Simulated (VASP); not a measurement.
# CdCu3 (Pm-3m) in VASP: notebook, part 2 of 2

VASP 6.6.1.

## Step 4: Relaxation of cell and atoms, BLYP+D3(BJ)

This run uses another cell than the first one, of 14.00 Å³/atom.

File INCAR:

```
PREC     = Accurate       # precision mode
ENCUT    = 820            # plane-wave cutoff, eV
EDIFF    = 1E-7           # SCF threshold, eV
ISMEAR   = -1             # smearing method
SIGMA    = 0.15           # smearing width, eV
LREAL    = False          # projectors in reciprocal space
LASPH    = True           # aspherical terms in the spheres
NELM     = 120            # most SCF steps
ALGO     = Normal         # electronic algorithm
ISIF     = 3              # what is computed and relaxed
LWAVE    = False          # write WAVECAR
LCHARG   = False          # write CHGCAR
GGA      = B5             # functional
ALDAX    = 1.0          
AGGAX    = 1.0          
AGGAC    = 1.0          
ALDAC    = 0.0          
IVDW     = 12             # dispersion correction
VDW_S6   = 1.0          
VDW_S8   = 2.6996       
VDW_A1   = 0.4298       
VDW_A2   = 4.2359       
IBRION   = 2              # ionic algorithm
NSW      = 80             # ionic steps
EDIFFG   = -0.01          # ionic threshold
GGA_COMPAT= False        
NELMIN   = 4
```

File KPOINTS:

```
Automatic mesh
0
Gamma
  6 6 6
```

File POSCAR:

```
CdCu3
1.0
    3.8257010000      0.0000000000      0.0000000000
    0.0000000000      3.8257010000      0.0000000000
    0.0000000000      0.0000000000      3.8257010000
Cd Cu
1 3
Direct
    0.0000000000      0.0000000000      0.0000000000
    0.0000000000      0.5000000000      0.5000000000
    0.5000000000      0.0000000000      0.5000000000
    0.5000000000      0.5000000000      0.0000000000
```

Potentials or basis: VASP PAW PBE potentials, release 64 (Cd_sv_GW, Cu_sv_GW).

Run with:

```bash
> cat potpaw_PBE.64/Cd_sv_GW/POTCAR potpaw_PBE.64/Cu_sv_GW/POTCAR > POTCAR
> mpirun -np 1 vasp_std > vasp.out
```

OUTCAR:

```text
PREC = Accurate
   ENCUT = 820
   EDIFF = 1E-7
   ISMEAR = -1
   LREAL = False
   LASPH = True
   NELM = 120
   ISIF = 3
   GGA = B5
   IVDW = 12
   IBRION = 2
   NSW = 80
   EDIFFG = -0.01
   NELMIN = 4
 IVDW          = 12

 ion  position               nearest neighbor table
   1  0.000  0.000  0.000-
   2  0.000  0.500  0.500-
   3  0.500  0.000  0.500-
   4  0.500  0.500  0.000-

  LATTYP: Found a simple cubic cell.
 ALAT       =     3.8257010000

  Lattice vectors:

 A1 = (   3.8257010000,   0.0000000000,   0.0000000000)
 A2 = (   0.0000000000,   3.8257010000,   0.0000000000)
 A3 = (   0.0000000000,   0.0000000000,   3.8257010000)

Analysis of symmetry for initial positions (statically):
=====================================================================
 Subroutine PRICEL returns:
 Original cell was already a primitive cell.

 Routine SETGRP: Setting up the symmetry group for a
 simple cubic supercell.

 Subroutine GETGRP returns: Found 48 space group operations
 (whereof 48 operations were pure point group operations)
 out of a pool of 48 trial point group operations.

The static configuration has the point symmetry O_h .

Analysis of symmetry for dynamics (positions and initial velocities):
=====================================================================
 Subroutine PRICEL returns:
 Original cell was already a primitive cell.

 Routine SETGRP: Setting up the symmetry group for a
 simple cubic supercell.

 Subroutine GETGRP returns: Found 48 space group operations
 (whereof 48 operations were pure point group operations)
 out of a pool of 48 trial point group operations.

The dynamic configuration has the point symmetry O_h .

 Subroutine INISYM returns: Found 48 space group operations
 (whereof 48 operations are pure point group operations),
 and found     1 'primitive' translations

----------------------------------------------------------------------------------------

                                     Primitive cell

  volume of cell :      55.9929

  direct lattice vectors                    reciprocal lattice vectors
     3.825701000  0.000000000  0.000000000     0.261390004  0.000000000  0.000000000
     0.000000000  3.825701000  0.000000000     0.000000000  0.261390004  0.000000000
     0.000000000  0.000000000  3.825701000     0.000000000  0.000000000  0.261390004

  length of vectors
     3.825701000  3.825701000  3.825701000     0.261390004  0.261390004  0.261390004

  position of ions in fractional coordinates (direct lattice)
     0.000000000  0.000000000  0.000000000
     0.000000000  0.500000000  0.500000000
     0.500000000  0.000000000  0.500000000
     0.500000000  0.500000000  0.000000000

  ion indices of the primitive-cell ions
   primitive index   ion index
                 1           1
                 2           2
                 3           3
                 4           4

----------------------------------------------------------------------------------------

 KPOINTS: Automatic mesh

Automatic generation of k-mesh.
 Grid dimensions read from file:
 generate k-points for:    6    6    6

 Generating k-lattice:

  Cartesian coordinates                     Fractional coordinates (reciprocal lattice)
     0.043565001  0.000000000  0.000000000     0.166666667  0.000000000  0.000000000
     0.000000000  0.043565001  0.000000000     0.000000000  0.166666667  0.000000000
     0.000000000  0.000000000  0.043565001     0.000000000  0.000000000  0.166666667

  Length of vectors
     0.043565001  0.043565001  0.043565001

  Shift w.r.t. Gamma in fractional coordinates (k-lattice)
     0.000000000  0.000000000  0.000000000

 Subroutine IBZKPT returns following result:
 ===========================================

 Found     20 irreducible k-points:

 Following reciprocal coordinates:
            Coordinates               Weight
  0.000000  0.000000  0.000000      1.000000
  0.166667  0.000000  0.000000      6.000000
  0.333333  0.000000  0.000000      6.000000
  0.500000  0.000000  0.000000      3.000000
  0.166667  0.166667  0.000000     12.000000
  0.333333  0.166667  0.000000     24.000000
[... 12 lines left out ...]
  0.500000  0.500000  0.333333      6.000000
  0.500000  0.500000  0.500000      1.000000
   k-points           NKPTS =     20   k-points in BZ     NKDIM =     20   number of bands    NBANDS=     46
   number of dos      NEDOS =    301   number of ions     NIONS =      4
   total plane-waves  NPLWV =  46656
   dimension x,y,z NGX =    36 NGY =   36 NGZ =   36
   dimension x,y,z NGXF=    72 NGYF=   72 NGZF=   72
   ions per type =               1   3
   NGX,Y,Z   is equivalent  to a cutoff of  15.64, 15.64, 15.64 a.u.
   NGXF,Y,Z  is equivalent  to a cutoff of  31.29, 31.29, 31.29 a.u.
 SYSTEM =  unknown system
   PREC   = accura    normal or accurate (medium, high low for compatibility)
   ISTART =      0    job   : 0-new  1-cont  2-samecut
   ICHARG =      2    charge: 1-file 2-atom 10-const
   ISPIN  =      1    spin polarized calculation?
   LNONCOLLINEAR =      F non collinear calculations
   LSORBIT =      F    spin-orbit coupling
   LASPH  =      T    aspherical Exc in radial PAW
   ENCUT  =  820.0 eV  60.27 Ry    7.76 a.u.   8.93  8.93  8.93*2*pi/ulx,y,z
   NELM   =    120;   NELMIN=  4; NELMDL= -5     # of ELM steps
   EDIFF  = 0.1E-06   stopping-criterion for ELM
   LREAL  =      F    real-space projection
   EDIFFG = -.1E-01   stopping-criterion for IOM
   NSW    =     80    number of steps for IOM
   IBRION =      2    ionic relax: 0-MD 1-quasi-New 2-CG
   NFREE  =      1    steps in history (QN), initial steepest desc. (CG)
   ISIF   =      3    stress and relaxation
   ISYM   =      2    0-nonsym 1-usesym 2-fastsym
   POTIM  = 0.5000    time-step for ionic-motion
   TEBEG  =    0.0;   TEEND  =   0.0 temperature during run
   PSTRESS=    0.0 pullay stress
   NELECT =      77.0000    total number of electrons
   NUPDOWN=      -1.0000    fix difference up-down
   EMIN   =  10.00;   EMAX   =-10.00  energy-range for DOS
   EFERMI =   0.00;   METHOD = LEGACY
   ISMEAR =    -1;   SIGMA  =   0.15  broadening in eV -4-tet -1-fermi 0-gaus
   EFERMI_NEDOS =   21; number of points for ismear=-14 and -15
   IALGO  =     38    algorithm
   IMIX   =      4    mixing-type and parameters
     AMIX     =   0.40;   BMIX     =  1.00
     AMIX_MAG =   1.60;   BMIX_MAG =  1.00
  volume/ion in A,a.u.               =      14.00        94.46
  Fermi-wavevector in a.u.,A,eV,Ry     =   1.820514  3.440273 45.093403  3.314272
  Thomas-Fermi vector in A             =   2.877073
   LORBIT       =      0    0 simple, 1 ext, 2 COOP (PROOUT), +10 PAW based schemes
   GGA     = B5    functional components
   LHFCALC =     F    Hartree Fock is set to
   AEXX    =    0.0000 exact exchange contribution
   IVDW    =    12    specifies the selected vdW correction
   LEPSILON=     F    determine dielectric tensor
   LRPA    =     F    only Hartree local field effects (RPA)
 conjugate gradient relaxation of ions
 non-spin polarized calculation
  energy-cutoff  :      820.00
  volume of cell :       55.99
 maximum number of plane-waves:      3016
 NGX is ok and might be reduce to    36
   NGX = 17   NGY = 17   NGZ = 17

--------------------------------------- Ionic step        1  -------------------------------------------

 number of electron      76.9999947 magnetization

 Free energy of the ion-electron system (eV)
  ---------------------------------------------------
  ext. energy  EPLUGINS =         0.00000000
  ---------------------------------------------------
  free energy    TOTEN  =        -8.87466257 eV

  energy without entropy =       -8.77216471  energy(sigma->0) =       -8.82341364

------------------------ aborting loop because EDIFF is reached ----------------------------------------

 Edisp (eV)   -4.84966

 E8    (eV) :    -3.5501

  FORCE on cell =-STRESS in cart. coord.  units (eV):
  Direction    XX          YY          ZZ          XY          YZ          ZX
  --------------------------------------------------------------------------------------
  -------------------------------------------------------------------------------------
  Total      -2.57347    -2.57347    -2.57347    -0.00000    -0.00000     0.00000
  in kB     -73.63713   -73.63713   -73.63713    -0.00000    -0.00000     0.00000
  external pressure =      -73.64 kB  Pullay stress =        0.00 kB
[... 107 lines left out ...]
  energy  without entropy=      -13.7075002723  energy(sigma->0) =      -13.75498492

--------------------------------------- Ionic step        4  -------------------------------------------

 number of electron      77.0000004 magnetization

 Free energy of the ion-electron system (eV)
  ---------------------------------------------------
  ext. energy  EPLUGINS =         0.00000000
  ---------------------------------------------------
  free energy    TOTEN  =        -8.63499961 eV

  energy without entropy =       -8.54019389  energy(sigma->0) =       -8.58759675

 E-fermi :   8.6333     XC(G=0): -12.5740

 val. band max:        8.5073217833   @ k =   0.5000   0.3333   0.3333
 cond. band min:       8.7249434014   @ k =   0.5000   0.3333   0.3333
 fundamental gap:      0.2176216180
 Fermi energy:         8.6333136670

 k-point     1 :       0.0000    0.0000    0.0000
  band No.  band energies     occupation
      1    -103.7489      2.00000
      2    -103.7407      2.00000
      3    -103.7407      2.00000
      4     -94.1364      2.00000
      5     -61.4459      2.00000
      6     -61.4459      2.00000
[... 1004 lines left out ...]
  FREE ENERGIE OF THE ION-ELECTRON SYSTEM (eV)
  ---------------------------------------------------
  free  energy   TOTEN  =       -13.8024557105 eV

  energy  without entropy=      -13.7076499806  energy(sigma->0) =      -13.75505285

 reached required accuracy - stopping structural energy minimisation
```

It took 7.4 min on 1 thread of Intel Xeon Platinum 8488C (Sapphire Rapids), shared host; peak memory 0.29 GiB.

What came out:

| Item | Value |
| --- | --- |
| Free energy | -13.8025 eV |
| Relaxed volume | 13.18 Å³/atom |
| Relaxed cell | a = 3.749 Å, b = 3.749 Å, c = 3.749 Å, α = 90.00°, β = 90.00°, γ = 90.00° |
| Space group after relaxing (to 0.1 Å) | Pm-3m (No. 221) |
| Energy gained by relaxing | 19.5 meV/atom |
| Ionic steps | 4 |
| Pressure after relaxing | 0.0 GPa |
| Band gap on the k mesh | zero (an odd number of electrons rules out a gap without spin polarisation) |
| Dispersion energy per atom | -1.292 eV |

Step by step:
```
step  energy change (eV)  largest force (eV/Å)  pressure (GPa)  volume (Å³)
   1              0.0000                0.0000           -7.36        55.99
   2             -0.0488                0.0000            5.29        50.94
   3             -0.0781                0.0000           -0.13        52.77
   4             -0.0781                0.0000           -0.03        52.71
```

Final structure:
```
CELL_PARAMETERS angstrom
3.74934 0.00000 0.00000
0.00000 3.74934 0.00000
0.00000 0.00000 3.74934
ATOMIC_POSITIONS crystal
Cd 0.00000 0.00000 0.00000
Cu 0.00000 0.50000 0.50000
Cu 0.50000 0.00000 0.50000
Cu 0.50000 0.50000 0.00000
```

Caveat: the dispersion term is far too large for a dense solid, which distorts pressure and volume; the PAW data sets were made with another functional, which shifts forces and pressure a little.

## Step 5: Single point, PBEsol+D3(BJ)

This run uses another cell than the first one, of 12.70 Å³/atom.

File INCAR:

```
PREC = Accurate
ENCUT = 820
EDIFF = 1E-6
ISMEAR = -1
SIGMA = 0.15
LREAL = F
LASPH = T
NELM = 120
ALGO = Normal
ISIF = 2
LWAVE = F
LCHARG = F
GGA = PS
IVDW = 12
NBANDS = 46
GGA_COMPAT = F
```

KPOINTS is that of step 4.

File POSCAR:

```
CdCu3
1.0
    3.7032465390      0.0000000000      0.0000000000
    0.0000000000      3.7032465390      0.0000000000
    0.0000000000      0.0000000000      3.7032465390
Cd Cu
1 3
Direct
    0.0000000000      0.0000000000      0.0000000000
    0.0000000000      0.5000000000      0.5000000000
    0.5000000000      0.0000000000      0.5000000000
    0.5000000000      0.5000000000      0.0000000000
```

Run with:

```bash
> cat potpaw_PBE.64/Cd_sv_GW/POTCAR potpaw_PBE.64/Cu_sv_GW/POTCAR > POTCAR
> mpirun -np 1 vasp_std > vasp.out
```

Wall time 2.4 min (1 thread of Intel Xeon Platinum 8259CL at 2.50GHz (Skylake/Cascade Lake), shared host); peak memory 0.29 GiB.

Results (log left out):

| Quantity | Value |
| --- | --- |
| Free energy | -16.2908 eV |
| Pressure | -0.7 GPa |
| Band gap on the k mesh | zero (an odd number of electrons rules out a gap without spin polarisation) |
| Dispersion energy per atom | -0.538 eV |

Levels at points of the mesh, in eV from the Fermi level:
```tsv
k point	band 34	band 35	band 36	band 37	band 38	band 39	band 40	band 41	band 42	band 43
(0.00, 0.00, 0.00)	-2.07	-1.86	-1.86	-1.86	0.48	0.48	0.48	6.00	6.00	6.12
(0.50, 0.00, 0.00)	-2.70	-2.67	-2.65	-2.27	-1.86	5.00	5.00	5.31	5.31	6.93
(0.50, 0.50, 0.00)	-2.83	-2.65	-2.52	-1.60	-1.42	-0.93	-0.93	8.47	8.69	8.73
(0.50, 0.50, 0.50)	-2.04	-2.04	-2.04	-2.02	-2.02	-2.02	-1.46	2.58	2.74	2.74
```

Caveat: the PAW data sets were made with another functional, which shifts forces and pressure a little.

## Step 6: Overview

```csv
task,level,potentials or basis,cell,gap on the mesh (eV),pressure (GPa),relaxed volume (Å³/atom)
single point,LDA,"VASP PAW LDA potentials, release 64 (Cd_sv_GW, Cu_sv_GW)","a = 3.711 Å, 4 atoms",none,-0.1,-
relaxation of cell and atoms,LDA,"VASP PAW LDA potentials, release 64 (Cd_sv_GW, Cu_sv_GW)","relaxed from a = 3.826 Å, 4 atoms",none,0.1,12.76
relaxation of cell and atoms,BLYP+D3(BJ),"VASP PAW PBE potentials, release 64 (Cd_sv_GW, Cu_sv_GW)","relaxed from a = 3.826 Å, 4 atoms",none,0.0,13.18
single point,PBEsol+D3(BJ),"VASP PAW PBE potentials, release 64 (Cd_sv_GW, Cu_sv_GW)","a = 3.703 Å, 4 atoms",none,-0.7,-
```

Alike in all rows: no spin polarisation; k mesh 6 × 6 × 6; cutoff (eV) 820; smearing fermi-dirac 0.15 eV.

Caveats: the PAW data sets were made with another functional, which shifts forces and pressure a little (at least some runs); the dispersion term is far too large for a dense solid, which distorts pressure and volume (at least some runs).

Absolute energies hang on the potentials; compare differences alone.

The gap in the log of VASP goes by the Fermi energy; the results here count the filled bands.